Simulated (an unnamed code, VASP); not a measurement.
# HfCoN2 in two plane-wave programs, part 2 of 3

Aim: how closely do two programs agree when they are given the same cell, functional and k mesh? The cell is invented: As first built, before any earlier steps moved the atoms: it takes the HfTiN2 structure with some of its atoms replaced by other elements, volume scaled by an estimate. It may not be a known or stable phase. The cell is a member of a volume series, scaled by 0.94 from a relaxed one, so a pressure remains.

VASP 6.6.1 and the unnamed code.

So far. Step 2 (unnamed code: single point, LDA, DFT+U): The run ends at a pressure of 12.67 GPa, with forces up to 0.39 eV/Å.

## (3) VASP: single point, LDA, DFT+U

Level of this step: LDA, DFT+U (Co d 6.2 eV, Hf d 7 eV), spin-polarised from a ferromagnetic start; plane waves and PAW (Hf_pv, Co, N); invented cell (VASP).

The same cell, functional (in two slightly different forms), mesh and smearing now go to VASP, with its own data sets and cutoff.

Lines of VASP's logs that name or quote its potential files are left out.

Contents of INCAR:

```
SYSTEM = HfCoN2
PREC = Accurate
ENCUT = 520
EDIFF = 1E-06
NELM = 100
ISMEAR = -1
SIGMA = 0.05
LREAL = .FALSE.
ALGO = Normal
GGA = CA
NBANDS = 22
ISPIN = 2
MAGMOM = 0.055 2.699 0.099 0.099
LDAU = .TRUE.
LDAUTYPE = 2
LDAUL = 2 2 -1
LDAUU = 7 6.2 0
LDAUJ = 0 0 0
LDAUPRINT = 1
LASPH = .TRUE.
LMAXMIX = 4
LORBIT = 11
LWAVE = .FALSE.
LCHARG = .FALSE.
KPAR = 2
ISIF = 2
```

Contents of POSCAR:

```
HfCoN2
1.0
    1.5740607518      0.9087843970      4.7883197657
   -1.5740607518      0.9087843970      4.7883197657
    0.0000000000     -1.8175687940      4.7883197657
Hf Co N
1 1 2
Direct
    0.5000000000      0.5000000000      0.5000000000
    0.0000000000      0.0000000000      0.0000000000
    0.7506245350      0.7506245350      0.7506245350
    0.2493754650      0.2493754650      0.2493754650
```

Contents of KPOINTS:

```
Automatic mesh
0
Gamma
7 7 7
0 0 0
```

PAW data sets: Hf_pv, Co and N (LDA family, release 64).

Started as:

```console
> mpirun -np 2 vasp_std
```

Numbers of over 12 decimals in the logs are rounded to 6 here.

The program printed:

```text
[banner, memory and clock lines left out]
running    2 mpi-ranks, on    1 nodes
 distrk:  each k-point on    1 cores,    2 groups
 distr:  one band on    1 cores,    1 groups

 POSCAR found type information on POSCAR HfCoN
 POSCAR found :  3 types and       4 ions
 LDA part: xc-table for (Slater(with rela. corr.)+CA(PZ))
 , standard interpolation
 POSCAR, INCAR and KPOINTS ok, starting setup
 FFT: planning ... GRIDC
 FFT: planning ... GRID_SOFT
 FFT: planning ... GRID
 WAVECAR not read
 entering main loop
       N       E                     dE             d eps       ncg     rms          rms(c)
DAV:   1     0.191262562173E+03    0.19126E+03   -0.14238E+04  3944   0.143E+03
DAV:   2    -0.216059543810E+02   -0.21287E+03   -0.19710E+03  4128   0.351E+02
DAV:   3    -0.389604824880E+02   -0.17355E+02   -0.16904E+02  4808   0.993E+01
DAV:   4    -0.393574010207E+02   -0.39692E+00   -0.39601E+00  4490   0.149E+01
DAV:   5    -0.393686665146E+02   -0.11265E-01   -0.11262E-01  5190   0.255E+00    0.689E+01
DAV:   6    -0.343907120754E+02    0.49780E+01   -0.68232E+01  5584   0.108E+02    0.540E+01
DAV:   7    -0.323690017455E+02    0.20217E+01   -0.49610E+01  4734   0.117E+02    0.487E+01
DAV:   8    -0.322942347460E+02    0.74767E-01   -0.41225E+00  5338   0.256E+01    0.213E+01
DAV:   9    -0.324137393671E+02   -0.11950E+00   -0.61347E+00  5798   0.324E+01    0.524E+00
DAV:  10    -0.326918541950E+02   -0.27811E+00   -0.86249E-01  5586   0.770E+00    0.288E+00
DAV:  11    -0.328386450581E+02   -0.14679E+00   -0.19480E-01  5328   0.550E+00    0.134E+00
DAV:  12    -0.328737257101E+02   -0.35081E-01   -0.55519E-02  5800   0.238E+00    0.807E-01
DAV:  13    -0.328835281155E+02   -0.98024E-02   -0.20918E-02  6012   0.139E+00    0.384E-01
DAV:  14    -0.328986528960E+02   -0.15125E-01   -0.52225E-02  5604   0.162E+00    0.235E-01
DAV:  15    -0.329010519742E+02   -0.23991E-02   -0.52265E-03  5882   0.800E-01    0.172E-01
DAV:  16    -0.329024266619E+02   -0.13747E-02   -0.81364E-03  5160   0.648E-01    0.105E-01
DAV:  17    -0.329027098436E+02   -0.28318E-03   -0.19608E-03  5300   0.347E-01    0.649E-02
DAV:  18    -0.329027557987E+02   -0.45955E-04   -0.15498E-04  5948   0.156E-01    0.165E-02
DAV:  19    -0.329027717506E+02   -0.15952E-04   -0.86750E-05  5528   0.728E-02    0.192E-02
DAV:  20    -0.329027726224E+02   -0.87182E-06   -0.14988E-05  4166   0.293E-02    0.481E-03
DAV:  21    -0.329027731067E+02   -0.48436E-06   -0.10927E-06  2712   0.113E-02
   1 F= -.32902773E+02 E0= -.32902773E+02  d E =-.143186E-07  mag=     3.0000
```

From OUTCAR (step 3):

```text
ion  position               nearest neighbor table
   1  0.500  0.500  0.500-   4 2.17   3 2.17   4 2.17   4 2.17   3 2.17   3 2.17   2 3.01   2 3.01
                             2 3.01   2 3.01   2 3.01   2 3.01
   2  0.000  0.000  0.000-   3 2.18   4 2.18   3 2.18   3 2.18   4 2.18   4 2.18   1 3.01   1 3.01
                             1 3.01   1 3.01   1 3.01   1 3.01
   3  0.751  0.751  0.751-   1 2.17   1 2.17   1 2.17   2 2.18   2 2.18   2 2.18
   4  0.249  0.249  0.249-   1 2.17   1 2.17   1 2.17   2 2.18   2 2.18   2 2.18

  LATTYP: Found a trigonal (rhomboedric) cell.
 ALAT       =     5.1216757521
 COS(alpha) =     0.8110926680

 Subroutine GETGRP returns: Found 12 space group operations
 (whereof 12 operations were pure point group operations)

The static configuration has the point symmetry D_3d.

 Found     44 irreducible k-points:

   k-points           NKPTS =     44   k-points in BZ     NKDIM =     44   number of bands    NBANDS=     22

   dimension x,y,z NGX =    40 NGY =   40 NGZ =   40
   dimension x,y,z NGXF=    80 NGYF=   80 NGZF=   80

   ENCUT  =  520.0 eV  38.22 Ry    6.18 a.u.   9.52  9.52  9.52*2*pi/ulx,y,z

   NELECT =      29.0000    total number of electrons

 k-points in reciprocal lattice and weights: Automatic mesh
   0.00000000  0.00000000  0.00000000       0.003
   0.14285714  0.00000000  0.00000000       0.017
   0.28571429  0.00000000  0.00000000       0.017
   0.42857143  0.00000000 -0.00000000       0.017
   0.14285714  0.14285714  0.00000000       0.017
   0.28571429  0.14285714 -0.00000000       0.035
   0.42857143  0.14285714  0.00000000       0.035
  -0.42857143  0.14285714  0.00000000       0.035
  -0.28571429  0.14285714 -0.00000000       0.035
[...]
0.42857143  0.42857143  0.42857143       0.006
  -0.42857143  0.42857143  0.42857143       0.017

atom =   1  type =  1  l = 2

 onsite density matrix

spin component  1

  0.1588 -0.0000  0.0000  0.0741  0.0000
 -0.0000  0.1798 -0.0000  0.0000  0.0741
  0.0000 -0.0000  0.0901 -0.0000 -0.0000
  0.0741  0.0000 -0.0000  0.1798 -0.0000
  0.0000  0.0741 -0.0000 -0.0000  0.1588

spin component  2

  0.1529 -0.0000  0.0000  0.0657  0.0000
 -0.0000  0.1723 -0.0000  0.0000  0.0657
  0.0000 -0.0000  0.0853 -0.0000 -0.0000
  0.0657  0.0000 -0.0000  0.1723 -0.0000
  0.0000  0.0657 -0.0000 -0.0000  0.1529

 occupancies and eigenvectors

  o =  0.0853  v =  0.0000  0.0000  0.0000  0.0000  0.0000 -0.0000 -0.0000  1.0000  0.0000  0.0000      0.0000  0.0000  0.0000  0.0000  0.0000  0.0000  0.0000  0.0000  0.0000  0.0000
  o =  0.0901  v = -0.0000 -0.0000  1.0000  0.0000  0.0000  0.0000  0.0000  0.0000  0.0000  0.0000      0.0000  0.0000  0.0000  0.0000  0.0000  0.0000  0.0000  0.0000  0.0000  0.0000
  o =  0.0945  v = -0.0000  0.6557  0.0000  0.0000 -0.7550  0.0000  0.0000  0.0000  0.0000  0.0000      0.0000  0.0000  0.0000  0.0000  0.0000  0.0000  0.0000  0.0000  0.0000  0.0000
  o =  0.0945  v =  0.7550  0.0000  0.0000 -0.6557 -0.0000  0.0000  0.0000  0.0000  0.0000  0.0000      0.0000  0.0000  0.0000  0.0000  0.0000  0.0000  0.0000  0.0000  0.0000  0.0000
  o =  0.0961  v =  0.0000  0.0000  0.0000  0.0000  0.0000 -0.0000  0.6536  0.0000  0.0000 -0.7568      0.0000  0.0000  0.0000  0.0000  0.0000  0.0000  0.0000  0.0000  0.0000  0.0000
[...]
0.0000  0.0299 -0.0000 -0.0000  0.9838

spin component  2

  0.5393 -0.0000  0.0000 -0.3873 -0.0000
 -0.0000  0.5827  0.0000 -0.0000 -0.3873
  0.0000  0.0000  0.0552  0.0000 -0.0000
 -0.3873 -0.0000  0.0000  0.5827 -0.0000
 -0.0000 -0.3873 -0.0000 -0.0000  0.5393

 occupancies and eigenvectors

  o =  0.0552  v =  0.0000  0.0000  0.0000  0.0000  0.0000  0.0000 -0.0000 -1.0000  0.0000 -0.0000      0.0000  0.0000  0.0000  0.0000  0.0000  0.0000  0.0000  0.0000  0.0000  0.0000
  o =  0.1731  v =  0.0000  0.0000  0.0000  0.0000  0.0000  0.0000  0.6870 -0.0000  0.0000  0.7267      0.0000  0.0000  0.0000  0.0000  0.0000  0.0000  0.0000  0.0000  0.0000  0.0000
  o =  0.1731  v =  0.0000  0.0000  0.0000  0.0000  0.0000 -0.7267  0.0000 -0.0000 -0.6870  0.0000      0.0000  0.0000  0.0000  0.0000  0.0000  0.0000  0.0000  0.0000  0.0000  0.0000
  o =  0.9489  v =  0.0000  0.0000  0.0000  0.0000  0.0000  0.0000 -0.7267 -0.0000 -0.0000  0.6870      0.0000  0.0000  0.0000  0.0000  0.0000  0.0000  0.0000  0.0000  0.0000  0.0000
  o =  0.9489  v =  0.0000  0.0000  0.0000  0.0000  0.0000  0.6870  0.0000 -0.0000 -0.7267 -0.0000      0.0000  0.0000  0.0000  0.0000  0.0000  0.0000  0.0000  0.0000  0.0000  0.0000
  o =  0.9646  v =  0.0000 -0.5406  0.0000 -0.0000  0.8413  0.0000  0.0000  0.0000  0.0000  0.0000      0.0000  0.0000  0.0000  0.0000  0.0000  0.0000  0.0000  0.0000  0.0000  0.0000
  o =  0.9646  v = -0.8413  0.0000  0.0000  0.5406  0.0000  0.0000  0.0000  0.0000  0.0000  0.0000      0.0000  0.0000  0.0000  0.0000  0.0000  0.0000  0.0000  0.0000  0.0000  0.0000
  o =  0.9715  v =  0.0000 -0.0000 -1.0000  0.0000  0.0000  0.0000  0.0000  0.0000  0.0000  0.0000      0.0000  0.0000  0.0000  0.0000  0.0000  0.0000  0.0000  0.0000  0.0000  0.0000
  o =  1.0304  v =  0.0000  0.8413 -0.0000 -0.0000  0.5406  0.0000  0.0000  0.0000  0.0000  0.0000      0.0000  0.0000  0.0000  0.0000  0.0000  0.0000  0.0000  0.0000  0.0000  0.0000
  o =  1.0304  v =  0.5406  0.0000  0.0000  0.8413  0.0000  0.0000  0.0000  0.0000  0.0000  0.0000      0.0000  0.0000  0.0000  0.0000  0.0000  0.0000  0.0000  0.0000  0.0000  0.0000

 average (electrostatic) potential at core
       1 -35.5059       2 -80.6839       3 -59.4569       4 -59.4569

 E-fermi :   8.4098

 spin component 1
 k-point     1 :       0.0000    0.0000    0.0000
  band No.  band energies     occupation
    ...
     12       5.1982      1.00000
     13       5.1982      1.00000
     14       6.8206      1.00000
     15       6.8206      1.00000
     16       7.1175      1.00000
     17      12.0016      0.00000
     18      12.0852      0.00000
     19      12.0852      0.00000
     20      13.2549      0.00000
     21      13.3716      0.00000
    ...

 k-point     2 :       0.1429    0.0000    0.0000
  band No.  band energies     occupation
    ...
     12       4.3228      1.00000
     13       5.1749      1.00000
     14       5.9018      1.00000
     15       6.7278      1.00000
     16       7.5545      1.00000
     17      11.4965      0.00000
     18      12.5937      0.00000
     19      12.9190      0.00000
     20      13.2856      0.00000
     21      14.3282      0.00000
    ...

 k-point     3 :       0.2857    0.0000    0.0000
  band No.  band energies     occupation
    ...
     12       3.8403      1.00000
     13       4.7932      1.00000
     14       4.8200      1.00000
     15       6.9013      1.00000
     16       6.9764      1.00000
     17      10.9746      0.00000
     18      13.4085      0.00000
     19      13.7419      0.00000
     20      14.2116      0.00000
     21      16.3133      0.00000
    ...

 k-point     4 :       0.4286    0.0000   -0.0000
  band No.  band energies     occupation
    ...
     12       3.2354      1.00000
     13       4.2041      1.00000
     14       4.6544      1.00000
     15       6.7772      1.00000
     16       7.2351      1.00000
     17      10.6106      0.00000
     18      14.4007      0.00000
     19      14.8696      0.00000
     20      15.0661      0.00000
     21      16.7094      0.00000
    ...

 k-point     5 :       0.1429    0.1429    0.0000
  band No.  band energies     occupation
    ...
     12       4.3855      1.00000
     13       4.8549      1.00000
     14       5.6217      1.00000
     15       7.1357      1.00000
     16       7.6217      1.00000
     17      11.3040      0.00000
     18      12.6000      0.00000
     19      13.0354      0.00000
     20      13.3789      0.00000
     21      14.3233      0.00000
    ...

 k-point     6 :       0.2857    0.1429   -0.0000
  band No.  band energies     occupation
    ...
     12       4.0714      1.00000
     13       4.4154      1.00000
     14       5.5492      1.00000
     15       6.3399      1.00000
     16       7.4997      1.00000
     17      11.6574      0.00000
     18      12.2223      0.00000
     19      13.5272      0.00000
     20      14.2219      0.00000
     21      15.4094      0.00000
    ...

  Total        4.5004686      4.5004686      3.6484181      0.0000000      0.0000000      0.0000000
  in kB      175.4492716    175.4492709    142.2323658      0.0000000      0.0000000      0.0000000
  external PRESSURE =     164.3769695 kB  Pullay stress =       0.0000000 kB

  energy-cutoff  :      520.00
  volume of cell :       41.10
      direct lattice vectors                 reciprocal lattice vectors
     1.574060752  0.908784397  4.788319766     0.317649747  0.183395167  0.069613842
    -1.574060752  0.908784397  4.788319766    -0.317649747  0.183395167  0.069613842
     0.000000000 -1.817568794  4.788319766     0.000000000 -0.366790335  0.069613842

 POSITION                                       TOTAL-FORCE (eV/Angst)
 -----------------------------------------------------------------------------------
      0.00000      0.00000      7.18248         0.000000      0.000000      0.000000
      0.00000      0.00000      0.00000         0.000000     -0.000000     -0.000000
      0.00000      0.00000     10.78269         0.000000     -0.000000     -0.537917
      0.00000      0.00000      3.58227         0.000000     -0.000000      0.537917
 -----------------------------------------------------------------------------------
    total drift:                               -0.000000     -0.000000      0.000000

  FREE ENERGIE OF THE ION-ELECTRON SYSTEM (eV)
  ---------------------------------------------------
  free  energy   TOTEN  =       -32.9027731067 eV

  energy  without entropy=      -32.9027730924  energy(sigma->0) =      -32.90277310

 total charge
# of ion       s       p       d       tot
------------------------------------------
    1        0.372   6.825   1.461   8.657
    2        0.349   0.463   7.231   8.043
    3        1.226   2.524   0.000   3.750
    4        1.226   2.524   0.000   3.750
--------------------------------------------------
tot          3.173  12.336   8.692  24.201

 magnetization (x)
# of ion       s       p       d       tot
------------------------------------------
    1        0.008   0.022   0.031   0.061
    2        0.012   0.013   2.658   2.683
    3        0.015   0.094   0.000   0.109
    4        0.015   0.094   0.000   0.109
--------------------------------------------------
tot          0.050   0.222   2.690   2.962

[... 6 further parts left out ...]
```

The cell holds one magnetic atom, so no antiferromagnetic order fits into it. The gap is read on the k-mesh alone, so it is an upper bound where the band edges lie off the mesh. Harder data sets than Hf_pv exist (the GW ones), and pressures, volumes and forces can shift noticeably with them. The scan keeps the cell's shape and the fractional positions fixed.

## (4) Comparison

Known differences besides the PAW data sets themselves: U acts on the PAW sphere in VASP and on atomic orbitals in the unnamed code, so only states and trends compare; the two LDA forms differ slightly; the data sets hold 53 valence electrons in the unnamed code (default PAW (the set named soft_2) files) and 29 in VASP; the cutoff is 420 eV in the unnamed code and 520 eV in VASP; the unnamed code makes its cores anew for this functional, VASP keeps those of its LDA data sets; site moments are counted in spheres of each program's own size. Total energies have different zeros and are not compared.

Both answers:

```csv
quantity,unnamed code,VASP,difference
pressure (GPa),12.67,16.44,-3.77
gap on the k mesh (eV),1.461,1.503,-0.042
total moment (μB),3.00,3.00,0.00
moment on Co2 (μB),2.52,2.68,-0.16
moment on N3 (μB),0.14,0.11,+0.03
moment on N4 (μB),0.14,0.11,+0.03
moment on Hf1 (μB),0.03,0.06,-0.03
```

Forces (eV/Å; atoms numbered as in POSCAR):

```csv
atom,"unnamed code x, y, z","VASP x, y, z"
Hf1,"0.000, 0.000, 0.000","0.000, 0.000, 0.000"
Co2,"0.000, 0.000, 0.000","0.000, 0.000, 0.000"
N3,"0.000, 0.000, 0.387","0.000, 0.000, -0.538"
N4,"0.000, 0.000, -0.387","0.000, 0.000, 0.538"
```

The forces differ by 377 meV/Å r.m.s., which is 171.9 % of the r.m.s. force of 0.22 eV/Å (both taken over all components). The unnamed code's pressure holds a Pulay correction of 0.77 GPa; VASP's holds none.

## (5) VASP: single point, LDA, DFT+U

With cell and atoms fixed, the geometry can't cause a difference; cores, projectors, grids and the points listed under the comparison can. The cell compared in this pair holds 42.85 Å³, against 41.10 Å³ for the pair before.

INCAR is that of step 3.

Contents of POSCAR:

```
HfCoN2
1.0
    1.5960784391      0.9214963147      4.8552979476
   -1.5960784391      0.9214963147      4.8552979476
    0.0000000000     -1.8429926293      4.8552979476
Hf Co N
1 1 2
Direct
    0.5000000000      0.5000000000      0.5000000000
    0.0000000000      0.0000000000      0.0000000000
    0.7506245350      0.7506245350      0.7506245350
    0.2493754650      0.2493754650      0.2493754650
```

KPOINTS is that of step 3.

Started as:

```console
> mpirun -np 2 vasp_std
```

The program printed:

```text
[... set-up lines as in an earlier step ...]
 entering main loop
       N       E                     dE             d eps       ncg     rms          rms(c)
DAV:   1     0.187793238773E+03    0.18779E+03   -0.14256E+04  3928   0.141E+03
DAV:   2    -0.218477114196E+02   -0.20964E+03   -0.19424E+03  4142   0.345E+02
DAV:   3    -0.389850994689E+02   -0.17137E+02   -0.16681E+02  4858   0.979E+01
DAV:   4    -0.393798690219E+02   -0.39477E+00   -0.39387E+00  4500   0.149E+01
[...]
DAV:  18    -0.330195974807E+02   -0.57449E-04   -0.26678E-04  6114   0.137E-01    0.164E-02
DAV:  19    -0.330196141846E+02   -0.16704E-04   -0.19941E-04  5908   0.101E-01    0.824E-03
DAV:  20    -0.330196150989E+02   -0.91432E-06   -0.49663E-06  4036   0.182E-02
   1 F= -.33019615E+02 E0= -.33019615E+02  d E =-.123799E-07  mag=     3.0001
```

Hardware: 2 MPI ranks of AMD EPYC 7R43 (Zen 3), shared host.

Parts of OUTCAR (step 5):

```text
  Total        1.4413358      1.4413358      1.1577042      0.0000000      0.0000000      0.0000000
  in kB       53.8965281     53.8965279     43.2905632      0.0000000      0.0000000      0.0000000
  external PRESSURE =      50.3612064 kB  Pullay stress =       0.0000000 kB

 POSITION                                       TOTAL-FORCE (eV/Angst)
 -----------------------------------------------------------------------------------
      0.00000      0.00000      7.28295        -0.000000     -0.000000      0.000000
      0.00000      0.00000      0.00000         0.000000     -0.000000      0.000000
      0.00000      0.00000     10.93352         0.000000     -0.000000     -0.173236
      0.00000      0.00000      3.63238         0.000000      0.000000      0.173236
 -----------------------------------------------------------------------------------
    total drift:                               -0.000000     -0.000000      0.000000

  FREE ENERGIE OF THE ION-ELECTRON SYSTEM (eV)
  ---------------------------------------------------
  free  energy   TOTEN  =       -33.0196150989 eV

  energy  without entropy=      -33.0196150865  energy(sigma->0) =      -33.01961509

 magnetization (x)
# of ion       s       p       d       tot
------------------------------------------
    1        0.008   0.020   0.029   0.057
    2        0.012   0.012   2.670   2.694
    3        0.014   0.088   0.000   0.102
    4        0.014   0.088   0.000   0.102
--------------------------------------------------
tot          0.049   0.208   2.699   2.956

[... 1 part as in an earlier step ...]

[... 2 further parts left out ...]
[key lines of the parts left out:]
E-fermi :   7.9486
```

The run ends at a pressure of 5.04 GPa, with forces up to 0.17 eV/Å.

## (6) the unnamed code: single point, LDA, DFT+U

The same cell, functional (in two slightly different forms), mesh and smearing now go to the unnamed code, which takes its cutoff from its data sets.

The cell is a member of a volume series, scaled by 0.98 from a relaxed one, so a pressure remains.

Contents of input.yaml:

```yaml
crystal:
  lattice:
    - [1.5960784391, 0.9214963147, 4.8552979476]
    - [-1.5960784391, 0.9214963147, 4.8552979476]
    - [0.0, -1.8429926293, 4.8552979476]
  atoms:
    - { symbol: Hf, position: [0.5, 0.5, 0.5], spin: 0.055 }
    - { symbol: Co, position: [0.0, 0.0, 0.0], spin: 2.699 }
    - { symbol: "N", position: [0.750624535, 0.750624535, 0.750624535], spin: 0.099 }
    - { symbol: "N", position: [0.249375465, 0.249375465, 0.249375465], spin: 0.099 }
hamiltonian:
  xc: lda
  pseudopotentials: { kind: paw }
  hubbard:
    sites:
      - { species: Hf, l: d, u_eff: 7.0 }
      - { species: Co, l: d, u_eff: 6.2 }
magnetization:
  spin_polarized: true
kpoints:
  mp_grid: { grid: [7, 7, 7] }
scf:
  occupations: { method: fermi_dirac, width: 0.05 }
  n_extra_bands: 8
output:
  forces: true
  stress: true
  eigenvalues: true
```

Started as:

```console
> dft run input.yaml --threads 2 --pin off --max-ram 4608MiB --backend cpu --events-out ev --progress --plain --runs-dir out
```

The program printed:

```text
[...]
Crystal: 4 atoms, lattice volume = 42.846 Å³
Basis set: ecut = 420 eV, 863 PW (Γ), FFT grids on a1−a3, a2−a3, a3
Bands: 35, of which v1, the nominal top of the filled ones, is band 27 counted from 1 (26 counted from 0)
Symmetry: 12 space group operations
[...]
k-points: 44 of 343
[...]
k-point 1 ↑: bands = [... 23 lower, 14.8040, 15.6102, 16.4761, 17.2999, 18.1283, 21.9232, 22.8170, 22.8616, ... 4 higher]
  k-point 2 ↑: bands = [... 23 lower, 14.5813, 15.2433, 15.3173, 17.4817, 17.5211, 21.3946, 23.4020, 23.8294, ... 4 higher]
  k-point 171 ↓: bands = [... 23 lower, 16.3662, 16.9457, 20.2745, 21.1899, 21.2643, 21.8774, 24.5123, 24.8358, ... 4 higher]
Occupation matrices written to <dir>
[key lines of the parts left out:]
SCF converged after 2 iterations
Magnetization: 3.0000 μB (28.0000 up, 25.0000 down)
Free energy (F): -21281.483273 eV
Fermi energy:    19.021714 eV
P = ⅓ Tr σ = 1.8921 GPa (18.921 kbar)
```

Elapsed: 7.5 min, on 2 threads of Arm Neoverse V1, shared host; peak memory 1.9 GiB; 15 min of CPU time.

The run ends at a pressure of 1.89 GPa, with forces up to 0.66 eV/Å.

[end of part 2 of 3]

[Lines on the potential files, build, host, timing and source positions are cut from VASP's logs without a mark.]

[Logs are printed without paths, hosts, clocks, repeated set-up lines and the standing remarks that a program may print on its own settings, such as how far it seeks lower states.]

[Hosts, paths, dates, database ids (printed as entryN), source tags and the programs' standing remarks are cut or masked in the printed files.]
